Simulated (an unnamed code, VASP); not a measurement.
**ClO: VASP beside the unnamed code**

One calculation is typed for both programs; each brings its own data sets. How far apart do they land? The cell is taken from a series of runs on this material, whose earlier steps may have relaxed, scaled, displaced or heated it; both programs get it as it stands.

Main program and level: unnamed code; plane waves, with VASP 6.6.1 beside it; PBEsol.

### Step 1. Starting point

It takes space group Pm-3m (No. 221, cubic). Conventional cell: a = 2.992 Å, b = 2.992 Å, c = 2.992 Å, α = 90.00°, β = 90.00°, γ = 90.00°. Nearest to Cl lie 8 O at 2.59 Å. O has 8 Cl at 2.59 Å nearest. Farther neighbours and most contacts between anions are not listed.

As a file:

```cif
data_structure
_symmetry_space_group_name_H-M 'P 1'
_symmetry_Int_Tables_number 1
_cell_length_a 4.2317
_cell_length_b 4.2317
_cell_length_c 4.2317
_cell_angle_alpha 90.000
_cell_angle_beta 60.000
_cell_angle_gamma 60.000
_cell_volume 53.58
loop_
_atom_site_label
_atom_site_type_symbol
_atom_site_fract_x
_atom_site_fract_y
_atom_site_fract_z
_atom_site_occupancy
Cl1 Cl 0.00000 0.00000 0.00000 1
Cl2 Cl 0.00000 0.50000 0.50000 1
O3 O 0.50000 0.25000 0.75000 1
O4 O 0.50000 0.75000 0.25000 1
```

### Step 2. The unnamed code: relaxation of cell and atoms, PBEsol

The unnamed code runs on its PAW soft_1 files.

The relaxed volume is the usual yardstick between codes: in a stiff, nearly cubic crystal its relative difference is about their pressure difference at one cell divided by the bulk modulus.

Contents of input.yaml:

```yaml
crystal:
  lattice:
    - [2.9922333664, 2.9922333664, 0.0]
    - [2.9922333664, 0.0, 2.9922333664]
    - [2.9922333664, 0.0, -2.9922333664]
  atoms:
    - { symbol: Cl, position: [0.0, 0.0, 0.0] }
    - { symbol: Cl, position: [0.0, 0.5, 0.5] }
    - { symbol: O, position: [0.5, 0.25, 0.75], spin: 1.7 }
    - { symbol: O, position: [0.5, 0.75, 0.25], spin: -1.7 }
kpoints:
  mp_grid: { grid: [14, 14, 14] }
hamiltonian:
  xc: pbesol
  pseudopotentials: { kind: paw, paw: { folder: soft_1 }, xc_functional: pbe }
scf:
  occupations: { method: gaussian, width: 0.1 }
output:
  forces: true
  stress: true
  eigenvalues: true
  populations: true
magnetization:
  spin_polarized: true
relax:
  adjacent_minimum: "off"
  f_tol: 0.005
  max_steps: 80
  cell: { stress_tol: 0.05 }
```

Run with:

```console
$ dft run input.yaml --threads 4 --pin off --max-ram 10240MiB --backend cpu --events-out ev --progress --plain --runs-dir out
```

Numbers of over 12 decimals in the logs are rounded to 6 here.

What it wrote:

```text
Engine: dft, aarch64-unknown-linux-gnu
Pseudopotentials: kind: paw
Pseudopotential: Cl, paw, valence charge 7, recommended cutoff 420 eV (normal), soft_1/Cl.paw
Pseudopotential: O, paw, valence charge 6, recommended cutoff 420 eV (normal), soft_1/O.paw
Functional definition: PBEsol
  exchange = pbesol_x
  correlation = pbesol_c
Crystal: 4 atoms, lattice volume = 53.582 Å³
Basis set: ecut = 420 eV, 1067 PW (Γ), exchange–correlation on 60×60×60 points (8 copies of the dense FFT grid, shifted against one another)
Bands: 19, of which v1, the nominal top of the filled ones, is band 13 counted from 1 (12 counted from 0)
Symmetry: 48 space group operations
Space group: Fm-3m (ITA 225), of the structure as read, at distance tolerance 3.8e-5 Å
Magnetic group: BNS 225.121 (UNI 1623), of the structure as read, at distance tolerance 3.8e-5 Å
k-points: 104 of 2744
Non-local potential: Cl, projectors of the file, l = 0: 2, l = 1: 2, l = 2: 1
Non-local potential: O, projectors of the file, l = 0: 2, l = 1: 2, l = 2: 1
PAW form: soft (Blöchl's): semilocal exchange-correlation on the pseudo side does not see the compensation charge
PAW frozen core: Cl, regenerated for the run's functional, and the local potential with it (the file was generated under x = pbe(κ = 0.804, μ = 0.219515), c = pbe(β = 0.066725))
PAW frozen core: O, regenerated for the run's functional, and the local potential with it (the file was generated under x = pbe(κ = 0.804, μ = 0.219515), c = pbe(β = 0.066725))
PAW one-centre angular grid: Cl, 110 points (default); XC on 64 Gauss nodes
PAW one-centre angular grid: O, 110 points (default); XC on 64 Gauss nodes
Starting moments: Σ|m| = 3.4 μB on 2 of 4 sites
Starting magnetic order: antiferromagnet; a translation exchanges its spin sublattices: spin-degenerate at every k-point
Initial wavefunctions: pseudopotential atomic-orbital guess
Functional: x = pbesol(κ = 0.804, μ = 0.123457), c = pbesol(β = 0.046)
SCF iter   1: F=—  HF=-3232.322866 eV  |F-HF|=—  |Δ(HF+E_count)|=         —  Δρ=3.20e-2 (↑3.20e-2 ↓3.20e-2)  dr2=2.53e0  dr2_m=1.32e-1  M=0.000 μB ∫|m|=2.673 μB  β_m=0.30  ethr=3.10e-3  ⟨swp⟩=7.8  Hψ=11203  notcnv=0
preconditioner: auto → Kerker (q_TF=auto, 2.419 Å⁻¹)  [metal: Δε(μ)=0.007 eV  Ē_g=12.943 eV  σ=0.100 eV  W_gap=0.04  n_scr=14 (ndim 8)  ℏωp=25.9 eV  f_vac=0.000  D(μ)=3.81/eV (n_scr^D=50)]
spin=Collinear: Kerker preconditioning applied to the charge; magnetization (m = ρ↑ − ρ↓) channel mixes plain (no charge-response kernel on spin).
SCF iter   2: F=—  HF=-3232.166461 eV  |F-HF|=—  |Δ(HF+E_count)|=   1.56e-1  Δρ=1.67e-2 (↑1.67e-2 ↓1.67e-2)  dr2=1.76e-1  dr2_m=7.29e-2  M=0.000 μB ∫|m|=3.316 μB  β_m=1.00  ethr=3.10e-3  ⟨swp⟩=2.0  Hψ=3284  notcnv=0  defer=84
SCF iter   3: F=—  HF=-3232.145339 eV  |F-HF|=—  |Δ(HF+E_count)|=   2.11e-2  Δρ=5.01e-3 (↑5.01e-3 ↓5.01e-3)  dr2=2.36e-2  dr2_m=1.60e-3  M=0.000 μB ∫|m|=3.338 μB  β_m=0.30  ethr=6.77e-4  ⟨swp⟩=2.0  Hψ=3768  notcnv=0  defer=90
SCF iter   4: F=—  HF=-3232.179437 eV  |F-HF|=—  |Δ(HF+E_count)|=   3.41e-2  Δρ=4.10e-3 (↑4.10e-3 ↓4.10e-3)  dr2=4.08e-2  dr2_m=1.39e-3  M=0.000 μB ∫|m|=3.285 μB  β_m=0.30  ethr=9.06e-5  ⟨swp⟩=2.0  Hψ=3590  notcnv=0  defer=90
Mixer restart at iter 4: flushing history
spin-set hold released at iteration 4 (site moments contracting): the magnetisation degrees of freedom join the quasi-Newton model from the next iteration; the mixer history was flushed
SCF iter   5: F=—  HF=-3232.190387 eV  |F-HF|=—  |Δ(HF+E_count)|=   1.09e-2  Δρ=3.49e-3 (↑3.49e-3 ↓3.49e-3)  dr2=3.53e-3  dr2_m=5.03e-3  M=0.000 μB ∫|m|=3.382 μB  β_m=0.35  ethr=9.06e-5  ⟨swp⟩=2.2  Hψ=2506  notcnv=0  defer=90
SCF iter   6: F=—  HF=-3232.199702 eV  |F-HF|=—  |Δ(HF+E_count)|=   9.31e-3  Δρ=2.38e-3 (↑2.38e-3 ↓2.38e-3)  dr2=2.36e-4  dr2_m=2.66e-3  M=0.000 μB ∫|m|=3.384 μB  β_m=0.27  ethr=1.36e-5  ⟨swp⟩=2.5  Hψ=3068  notcnv=0  defer=90
SCF iter   7: F=—  HF=-3232.205528 eV  |F-HF|=—  |Δ(HF+E_count)|=   5.83e-3  Δρ=1.80e-3 (↑1.80e-3 ↓1.80e-3)  dr2=1.58e-4  dr2_m=1.55e-3  M=0.000 μB ∫|m|=3.408 μB  β_m=0.74  ethr=9.07e-7  ⟨swp⟩=2.2  Hψ=3013  notcnv=0  defer=90
SCF iter   8: F=—  HF=-3232.208719 eV  |F-HF|=—  |Δ(HF+E_count)|=   3.19e-3  Δρ=9.32e-5 (↑9.32e-5 ↓9.32e-5)  dr2=2.34e-5  dr2_m=6.08e-7  M=0.000 μB ∫|m|=3.447 μB  β_m=0.87  ethr=6.06e-7  ⟨swp⟩=3.4  Hψ=4162  notcnv=0  defer=90
SCF iter   9: F=—  HF=-3232.208736 eV  |F-HF|=—  |Δ(HF+E_count)|=   1.67e-5  Δρ=2.24e-5 (↑2.24e-5 ↓2.24e-5)  dr2=1.31e-6  dr2_m=1.83e-8  M=0.000 μB ∫|m|=3.446 μB  β_m=0.93  ethr=9.00e-8  ⟨swp⟩=1.0  Hψ=1984  notcnv=0  defer=90
[...]
iter 11 did not close the SCF: its close was put off until two iterations running show no level that it waits for move by more than its bar (scf_convergence_deferred on its scf_iter line)
SCF iter  11: F=-3232.208736 eV  HF=-3232.208736 eV  |F-HF|=2.89e-10  |Δ(HF+E_count)|=   8.97e-9  Δρ=5.02e-7 (↑5.02e-7 ↓5.02e-7)  dr2=2.28e-10  dr2_m=3.88e-11  M=0.000 μB ∫|m|=3.446 μB  β_m=0.98  ethr=1.95e-11  ⟨swp⟩=1.3  Hψ=5541  notcnv=0
[...]
Starting moments: Σ|m| = 3.4 μB on 2 of 4 sites; this step starts from the density that it was given
Initial wavefunctions: pseudopotential atomic-orbital guess (no wavefunctions were taken with the density)
iter 1 solved again at ethr=1.02e-6 eV; its pass at ethr=3.10e-3 eV (dr2=2.64e-4 eV) is discarded
SCF iter   1: F=—  HF=-3232.208736 eV  |F-HF|=—  |Δ(HF+E_count)|=         —  Δρ=2.39e-6 (↑2.39e-6 ↓2.39e-6)  dr2=7.91e-9  dr2_m=5.22e-10  M=0.000 μB ∫|m|=3.446 μB  β_m=0.30  ethr=1.02e-6  ⟨swp⟩=2.8  Hψ=16123  notcnv=0
eigensolver tolerance schedule: the retry pair's looser diagonalisation over-reported the residual by 33393.32 of it (diagonalisation noise at an unbounded share of the residual, at the tolerance the schedule requests for it); recorded, not acted on — ethr = c·dr2/N_el stays at c = 1.0e-1
preconditioner: auto → Kerker (q_TF=auto, 2.419 Å⁻¹)  [metal: Δε(μ)=0.009 eV  Ē_g=12.954 eV  σ=0.100 eV  W_gap=0.05  n_scr=14 (ndim 8)  ℏωp=25.9 eV  f_vac=0.000  D(μ)=2.28/eV (n_scr^D=14)]
spin=Collinear: Kerker preconditioning applied to the charge; magnetization (m = ρ↑ − ρ↓) channel mixes plain (no charge-response kernel on spin).
SCF iter   2: F=—  HF=-3232.208736 eV  |F-HF|=—  |Δ(HF+E_count)|=   9.60e-8  Δρ=1.83e-6 (↑1.83e-6 ↓1.83e-6)  dr2=6.06e-9  dr2_m=2.42e-10  M=0.000 μB ∫|m|=3.446 μB  β_m=0.24  ethr=3.04e-11  ⟨swp⟩=3.7  Hψ=4961  notcnv=0
SCF iter   3: F=—  HF=-3232.208736 eV  |F-HF|=—  |Δ(HF+E_count)|=  6.16e-10  Δρ=7.75e-7 (↑7.75e-7 ↓7.75e-7)  dr2=9.75e-10  dr2_m=2.81e-11  M=0.000 μB ∫|m|=3.446 μB  β_m=0.27  ethr=2.33e-11  ⟨swp⟩=1.0  Hψ=1976  notcnv=0
SCF iter   4: F=—  HF=-3232.208736 eV  |F-HF|=—  |Δ(HF+E_count)|=  1.17e-10  Δρ=4.07e-7 (↑4.07e-7 ↓4.07e-7)  dr2=2.18e-10  dr2_m=1.28e-11  M=0.000 μB ∫|m|=3.446 μB  β_m=0.63  ethr=3.75e-12  ⟨swp⟩=1.0  Hψ=1976  notcnv=0
SCF iter   5: F=—  HF=-3232.208736 eV  |F-HF|=—  |Δ(HF+E_count)|=  3.73e-11  Δρ=2.13e-7 (↑2.13e-7 ↓2.13e-7)  dr2=6.07e-11  dr2_m=4.42e-12  M=0.000 μB ∫|m|=3.446 μB  β_m=0.82  ethr=1.00e-12  ⟨swp⟩=1.0  Hψ=2002  notcnv=0
SCF iter   6: F=-3232.208736 eV  HF=-3232.208736 eV  |F-HF|=2.86e-11  |Δ(HF+E_count)|=  4.55e-12  Δρ=1.72e-7 (↑1.72e-7 ↓1.72e-7)  dr2=3.97e-11  dr2_m=2.95e-12  M=0.000 μB ∫|m|=3.446 μB  ethr=1.00e-12  ⟨swp⟩=3.9  Hψ=5876  notcnv=0
SCF 2 converged in 6 iterations: F = -3232.208736 eV  dr2 = 3.97e-11
relax step   2: F+E_penalty+E_count = -3232.20873617 eV  Δ(F+E_penalty+E_count) = +1.592e-11 eV  max|allowed force component| = 1.127e-28 eV/Å  Δτ_max = 0.0000 Å  P = -0.006 GPa  Ω = 53.582 Å³  stress off target by 6.28e-3 GPa  SCF on the basis re-selected at this cell (its energy is not comparable with the rows above)  (6 SCF iters)
basis re-selected at this cell: Δ(F+E_penalty+E_count) = +1.592e-11 eV, ΔP = +0.000 GPa vs the last step (what re-selecting the basis moved, of the pressure what is left beyond the Pulay correction that the steps carried, after the strain that the cell walked since its last selection, with what the two solves' SCF thresholds leave and, on support functions, any second-order correction that the steps lacked; it is no  [...]
SCF converged after 6 iterations
Magnetization: 0.0000 μB (13.0000 up, 13.0000 down)
Absolute magnetization: 3.4435 μB (∫|ρ↑−ρ↓|, with the PAW one-centre terms)
Spin contamination: 1.8728 ħ² per cell (⟨S²⟩ above its minimum at these occupations)
Per-site moments (μB) at R_I (Å): [(-7.14492180907666e-17, 1.068932), (7.144921809076662e-17, 1.068932), (1.549569, 1.068932), (-1.549569, 1.068932)]
Free energy (F): -3232.208736 eV
Harris-Foulkes:  -3232.208736 eV  (|F-HF|=2.86e-11)
Internal energy: -3232.197315 eV  (E = F + TS)
E sigma→0 (E₀):  -3232.203025 eV
Entropy (-TS):   -0.011421 eV (-2.855 meV/atom)
Fermi energy:    5.034031 eV
--- Per-component energies (eV) ---
  E_band       = -45.588222
  E_kinetic    = 619.744715
  E_local      = -853.607558  (includes V_loc(G=0)·N_el)
  E_nonlocal   = 170.639792
  E_hartree    = 253.433877
  E_xc         = -346.123236
  E_vxc        = -402.829625  (∫ρ·V_xc dr)
  E_paw        = -1591.748609  (= ΣΔE_a)
  E_vpaw       = -86.405128  (= ΣTr[D̂ρ^β])
  E_aug_tail   = 0.001634  (compensation charges beyond the density's cutoff)
  E_ewald      = -1484.765370
  E_core_change = 0.227440  (= ΣΔE_core)
  E_smearing   = -0.011421  (= −TS)
  E_closure    = 0.000000  (closes the sum)
  Σ components = -3232.208736   (vs F -3232.208736, Δ=0.00e0)
--- Forces (eV/Å), atoms counted from 1 ---
  atom   1  Cl    -0.00000000    -0.00000000     0.00000000
  atom   2  Cl    -0.00000000    -0.00000000     0.00000000
  atom   3  O      0.00000000    -0.00000000    -0.00000000
  atom   4  O      0.00000000     0.00000000     0.00000000
  max |Σ_I F_I| component: 3.99e-28 eV/Å
--- Stress (GPa, compression-positive) ---
       -0.006284       0.000000      -0.000000
        0.000000      -0.006284       0.000000
        0.000000       0.000000      -0.006284
  P = ⅓ Tr σ = -0.0063 GPa (-0.063 kbar)
--- Band table (eV; the first three rows and the last of 208) ---
  k-point 0 ↑: bands = [... 9 lower, 1.7345, 2.8013, 2.8013, 2.8013, 6.2716, 6.2716, 6.2716, 13.8562, ... 2 higher]
  k-point 1 ↑: bands = [... 9 lower, 1.8799, 2.8374, 2.8374, 3.0584, 6.1288, 6.2505, 6.2505, 13.9937, ... 2 higher]
  k-point 2 ↑: bands = [... 9 lower, 2.1761, 2.9714, 2.9714, 3.6184, 5.7492, 6.1890, 6.1890, 14.3926, ... 2 higher]
  k-point 103 ↓: bands = [... 9 lower, 3.4140, 3.7611, 4.8324, 4.9412, 5.5968, 5.6612, 5.7676, 16.3124, ... 2 higher]
--- Relaxed structure (1 steps of the walk, 1 accepted, 1 SCFs on fresh bases) ---
  F+E_penalty+E_count = -3232.20873617 eV   max|allowed force component| = 1.127e-28 eV/Å   (the final SCF, on the basis selected at the relaxed cell)
  cell:  # Å, volume = 53.5817 Å³
    - [2.9922333664, 2.9922333664, 0.0]
    - [2.9922333664, 0.0, 2.9922333664]
    - [2.9922333664, 0.0, -2.9922333664]
  atoms:
    - { symbol: Cl, position: [0.0, 0.0, 0.0] }
    - { symbol: Cl, position: [0.0, 0.5, 0.5] }
    - { symbol: O, position: [0.500000, 0.250000, 0.750000] }
    - { symbol: O, position: [0.500000, 0.75, 0.250000] }
--- Löwdin populations: 4 sites ---
  site symbol       q [e]    m [muB]
     0     Cl      6.7978     0.0000
     1     Cl      6.7978     0.0000
     2      O      6.1635     1.5964
     3      O      6.1635    -1.5964
  spilling = 0.002973 (of n_electrons = 26.000000)
```

Elapsed: 3.5 s, on 4 threads of Arm Neoverse V2, shared host; peak memory 0.42 GiB.

The column dr2 measures how far the density is from self-consistency, as an energy; F and HF (Harris–Foulkes) agree once it is small.

(Part 1 of 2 ends here.)

[Lines on the potential files, build, host, timing and source positions are cut from VASP's logs without a mark.]

[Logs are printed without paths, hosts, clocks, repeated set-up lines and the standing remarks that a program may print on its own settings, such as how far it seeks lower states.]

[Hosts, paths, dates, database ids (printed as entryN), source tags and the programs' standing remarks are cut or masked in the printed files.]

[VASP runs that did not converge can be left out without a line of their own.]
